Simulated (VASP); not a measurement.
# GaNi (Pm-3m) in VASP: notebook, part 2 of 2

VASP 6.6.1. The steps go on from the part before.

**4. Single point, PBEsol (13.04 Å³/atom)**

This run uses another cell than the first one, of 13.04 Å³/atom.

Contents of INCAR:

```
ALGO     = Fast           # electronic algorithm
EDIFF    = 1E-7           # SCF threshold, eV
ENCUT    = 520            # plane-wave cutoff, eV
GGA      = PS             # functional
ISIF     = 2              # what is computed and relaxed
ISMEAR   = 0              # smearing method
LASPH    = True           # aspherical terms in the spheres
LCHARG   = True           # write CHGCAR
LELF     = True           # ELF
LREAL    = False          # projectors in reciprocal space
LVHAR    = True         
LWAVE    = False          # write WAVECAR
NBANDS   = 18             # bands
NELM     = 100            # most SCF steps
PREC     = Accurate       # precision mode
SIGMA    = 0.1            # smearing width, eV
```

Contents of KPOINTS:

```
k-points
0
Gamma
  14 14 14
```

Contents of POSCAR:

```
GaNi
1.0
    2.9655792271      0.0000000000      0.0000000000
    0.0000000000      2.9655792271      0.0000000000
    0.0000000000      0.0000000000      2.9655792271
Ga Ni
1 1
Direct
    0.0000000000      0.0000000000      0.0000000000
    0.5000000000      0.5000000000      0.5000000000
```

Potentials or basis: VASP PAW PBE potentials, release 64 (Ga_d, Ni).

Run with:

```sh
> cat potpaw_PBE.64/Ga_d/POTCAR potpaw_PBE.64/Ni/POTCAR > POTCAR
> mpirun -np 1 vasp_std > vasp.out
```

OUTCAR:

```text
EDIFF = 1E-7
   ENCUT = 520
   GGA = PS
   ISIF = 2
   ISMEAR = 0
   LASPH = True
   LREAL = False
   NELM = 100
   PREC = Accurate

 ion  position               nearest neighbor table
   1  0.000  0.000  0.000-   2 2.57   2 2.57   2 2.57   2 2.57   2 2.57   2 2.57   2 2.57   2 2.57

   2  0.500  0.500  0.500-   1 2.57   1 2.57   1 2.57   1 2.57   1 2.57   1 2.57   1 2.57   1 2.57

  LATTYP: Found a simple cubic cell.
 ALAT       =     2.9655792271

  Lattice vectors:

 A1 = (   2.9655792271,   0.0000000000,   0.0000000000)
 A2 = (   0.0000000000,   2.9655792271,   0.0000000000)
 A3 = (   0.0000000000,   0.0000000000,   2.9655792271)

Analysis of symmetry for initial positions (statically):
=====================================================================
 Subroutine PRICEL returns:
 Original cell was already a primitive cell.

 Routine SETGRP: Setting up the symmetry group for a
 simple cubic supercell.

 Subroutine GETGRP returns: Found 48 space group operations
 (whereof 48 operations were pure point group operations)
 out of a pool of 48 trial point group operations.

The static configuration has the point symmetry O_h .

Analysis of symmetry for dynamics (positions and initial velocities):
=====================================================================
 Subroutine PRICEL returns:
 Original cell was already a primitive cell.

 Routine SETGRP: Setting up the symmetry group for a
 simple cubic supercell.

 Subroutine GETGRP returns: Found 48 space group operations
 (whereof 48 operations were pure point group operations)
 out of a pool of 48 trial point group operations.

The dynamic configuration has the point symmetry O_h .

 Subroutine INISYM returns: Found 48 space group operations
 (whereof 48 operations are pure point group operations),
 and found     1 'primitive' translations
[... 104 lines left out ...]
   TEBEG  =    0.0;   TEEND  =   0.0 temperature during run
   PSTRESS=    0.0 pullay stress
   NELECT =      23.0000    total number of electrons
   NUPDOWN=      -1.0000    fix difference up-down
   EMIN   =  10.00;   EMAX   =-10.00  energy-range for DOS
   EFERMI =   0.00;   METHOD = LEGACY
   ISMEAR =     0;   SIGMA  =   0.10  broadening in eV -4-tet -1-fermi 0-gaus
   EFERMI_NEDOS =   21; number of points for ismear=-14 and -15
   IALGO  =     68    algorithm
   IMIX   =      4    mixing-type and parameters
     AMIX     =   0.40;   BMIX     =  1.00
     AMIX_MAG =   1.60;   BMIX_MAG =  1.00
  volume/ion in A,a.u.               =      13.04        88.00
  Fermi-wavevector in a.u.,A,eV,Ry     =   1.569909  2.966699 33.533128  2.464615
  Thomas-Fermi vector in A             =   2.671721
   LORBIT       =      0    0 simple, 1 ext, 2 COOP (PROOUT), +10 PAW based schemes
   GGA     = PS    functional components
   LHFCALC =     F    Hartree Fock is set to
   AEXX    =    0.0000 exact exchange contribution
   IVDW    =     0    specifies the selected vdW correction
   LEPSILON=     F    determine dielectric tensor
   LRPA    =     F    only Hartree local field effects (RPA)
 non-spin polarized calculation
 RMM-DIIS sequential band-by-band and
 Gauss-broadening in eV      SIGMA  =   0.10
  energy-cutoff  :      520.00
  volume of cell :       26.08
 maximum number of plane-waves:       739
 NGX is ok and might be reduce to    24
   NGX = 11   NGY = 11   NGZ = 11

 number of electron      22.9999973 magnetization

 Free energy of the ion-electron system (eV)
  ---------------------------------------------------
  ext. energy  EPLUGINS =         0.00000000
  ---------------------------------------------------
  free energy    TOTEN  =       -10.22701937 eV

  energy without entropy =      -10.22185918  energy(sigma->0) =      -10.22443927

 E-fermi :   8.2608     XC(G=0): -12.7728

 val. band max:        8.2607823656   @ k =   0.2857   0.0000   0.0000
 cond. band min:       8.2842897899   @ k =   0.5000   0.5000   0.5000
 fundamental gap:      0.0235074242
 Fermi energy:         8.2608352021

 k-point     1 :       0.0000    0.0000    0.0000
  band No.  band energies     occupation
      1      -6.8232      2.00000
      2      -6.8232      2.00000
      3      -6.5536      2.00000
      4      -6.5536      2.00000
      5      -6.5536      2.00000
      6      -3.2719      2.00000
[... 481 lines left out ...]
      5      -6.5787      2.00000
      6      -0.3264      2.00000
[... 10 lines left out ...]
     17      22.6528      0.00000
     18      23.8560      0.00000

 [... further k-points ...]
[... 5 lines left out ...]
  --------------------------------------------------------------------------------------
  -------------------------------------------------------------------------------------
  Total       -2.0820637     -2.0820637     -2.0820637     -0.0000000     -0.0000000     -0.0000000
  in kB     -127.9016096   -127.9016096   -127.9016096     -0.0000000     -0.0000000     -0.0000000
  external PRESSURE =    -127.9016096 kB  Pullay stress =       0.0000000 kB

 VOLUME and BASIS-vectors are now :
 -----------------------------------------------------------------------------
  energy-cutoff  :      520.00
  volume of cell :       26.08
      direct lattice vectors                 reciprocal lattice vectors
     2.965579227  0.000000000  0.000000000     0.337202254  0.000000000  0.000000000
     0.000000000  2.965579227  0.000000000     0.000000000  0.337202254  0.000000000
     0.000000000  0.000000000  2.965579227     0.000000000  0.000000000  0.337202254

 POSITION                                       TOTAL-FORCE (eV/Angst)
 -----------------------------------------------------------------------------------
      0.00000      0.00000      0.00000         0.000000      0.000000      0.000000
      1.48279      1.48279      1.48279         0.000000      0.000000      0.000000
 -----------------------------------------------------------------------------------
    total drift:                                0.000000      0.000000     -0.000000

  FREE ENERGIE OF THE ION-ELECTRON SYSTEM (eV)
  ---------------------------------------------------
  free  energy   TOTEN  =       -10.2270193683 eV

  energy  without entropy=      -10.2218591779  energy(sigma->0) =      -10.22443927
```

stdout:

```text
POSCAR found type information on POSCAR GaNi
 POSCAR found :  2 types and       2 ions
 scaLAPACK will be used
 -----------------------------------------------------------------------------
|                                                                             |
|                                                                             |
|     You enforced a specific xc type in the INCAR file but a different       |
|     I HOPE YOU KNOW WHAT YOU ARE DOING!                                     |
|                                                                             |
 -----------------------------------------------------------------------------

 LDA part: xc-table for (Slater+PW92), standard interpolation
 POSCAR, INCAR and KPOINTS ok, starting setup
 FFT: planning ... GRIDC
 FFT: planning ... GRID_SOFT
 FFT: planning ... GRID
 WAVECAR not read
 entering main loop
```

It took 27 s on 1 thread of Intel Xeon 6975P-C (Granite Rapids), shared host; peak memory 0.18 GiB.

What came out:

```yaml
Free_energy: -10.2270 eV
Pressure: -12.8 GPa
Band_gap_on_the_k_mesh: zero (an odd number of electrons rules out a gap without spin polarisation)
```

Caveat: the PAW data sets were made with another functional, which shifts forces and pressure a little.

**5. Relaxation of cell and atoms, PBEsol**

This run uses another cell than the first one, of 12.02 Å³/atom.

Contents of INCAR:

```
  ALGO = Fast
  EDIFF = 1E-6
  EDIFFG = -0.005
  ENCUT = 600
  GGA = PS
  IBRION = 2
  ISIF = 3
  ISMEAR = 0
  LASPH = True
  LCHARG = False
  LREAL = False
  LWAVE = False
  NELM = 80
  NSW = 100
  PREC = Accurate
  SIGMA = 0.1
```

KPOINTS is that of step 4.

Contents of POSCAR:

```
GaNi
1.0
    2.8860000000      0.0000000000      0.0000000000
    0.0000000000      2.8860000000      0.0000000000
    0.0000000000      0.0000000000      2.8860000000
Ga Ni
1 1
Direct
    0.0000000000      0.0000000000      0.0000000000
    0.5000000000      0.5000000000      0.5000000000
```

Run with:

```sh
> cat potpaw_PBE.64/Ga_d/POTCAR potpaw_PBE.64/Ni/POTCAR > POTCAR
> mpirun -np 1 vasp_std > vasp.out
```

Wall time 50 s (1 thread of Intel Xeon 6975P-C (Granite Rapids), shared host); peak memory 0.19 GiB.

The run converged. Its results:

* Free energy: -10.3310 eV
* Relaxed volume: 11.87 Å³/atom
* Relaxed cell: a = 2.874 Å, b = 2.874 Å, c = 2.874 Å, α = 90.00°, β = 90.00°, γ = 90.00°
* Space group after relaxing (to 0.1 Å): Pm-3m (No. 221)
* Energy gained by relaxing: 1.0 meV/atom
* Ionic steps: 3
* Pressure after relaxing: 0.1 GPa
* Band gap on the k mesh: zero (an odd number of electrons rules out a gap without spin polarisation)

The path:
```tsv
step	energy change (eV)	largest force (eV/Å)	pressure (GPa)	volume (Å³)
1	0.0000	0.0000	-2.08	24.04
2	-0.0007	0.0000	1.89	23.50
3	-0.0020	0.0000	0.05	23.73
```

Final structure:
```
CELL_PARAMETERS angstrom
2.87384 0.00000 0.00000
0.00000 2.87384 0.00000
0.00000 0.00000 2.87384
ATOMIC_POSITIONS crystal
Ga 0.00000 0.00000 0.00000
Ni 0.50000 0.50000 0.50000
```

Levels at points of the mesh, in eV from the Fermi level:
```csv
k point,band 10,band 11,band 12,band 13,band 14,band 15
"(0.00, 0.00, 0.00)",-1.45,-1.45,4.94,4.94,4.94,10.65
"(0.50, 0.00, 0.00)",-2.31,-1.45,-0.65,10.29,10.29,11.65
"(0.50, 0.50, 0.00)",-1.86,-1.86,-0.98,1.50,2.35,11.51
"(0.50, 0.50, 0.50)",-0.95,0.58,3.47,3.47,3.47,4.12
```

Caveat: the PAW data sets were made with another functional, which shifts forces and pressure a little. Spin polarisation is off, so any magnetic state and its effect on volume and gap are missing.

**6. The runs side by side**

```tsv
task	cell	cutoff (eV)	gap on the mesh (eV)	pressure (GPa)
single point	a = 2.901 Å, 2 atoms	520	none	-4.6
single point	a = 2.929 Å, 2 atoms	520	none	-8.5
single point	a = 2.966 Å, 2 atoms	520	none	-12.8
relaxation of cell and atoms	relaxed from a = 2.886 Å, 2 atoms	600	none	0.1
```

Alike in all rows: level PBEsol; potentials or basis VASP PAW PBE potentials, release 64 (Ga_d, Ni); no spin polarisation; k mesh 14 × 14 × 14; smearing gaussian 0.1 eV.

Caveats: the PAW data sets were made with another functional, which shifts forces and pressure a little.

Absolute energies hang on the potentials; compare differences alone.
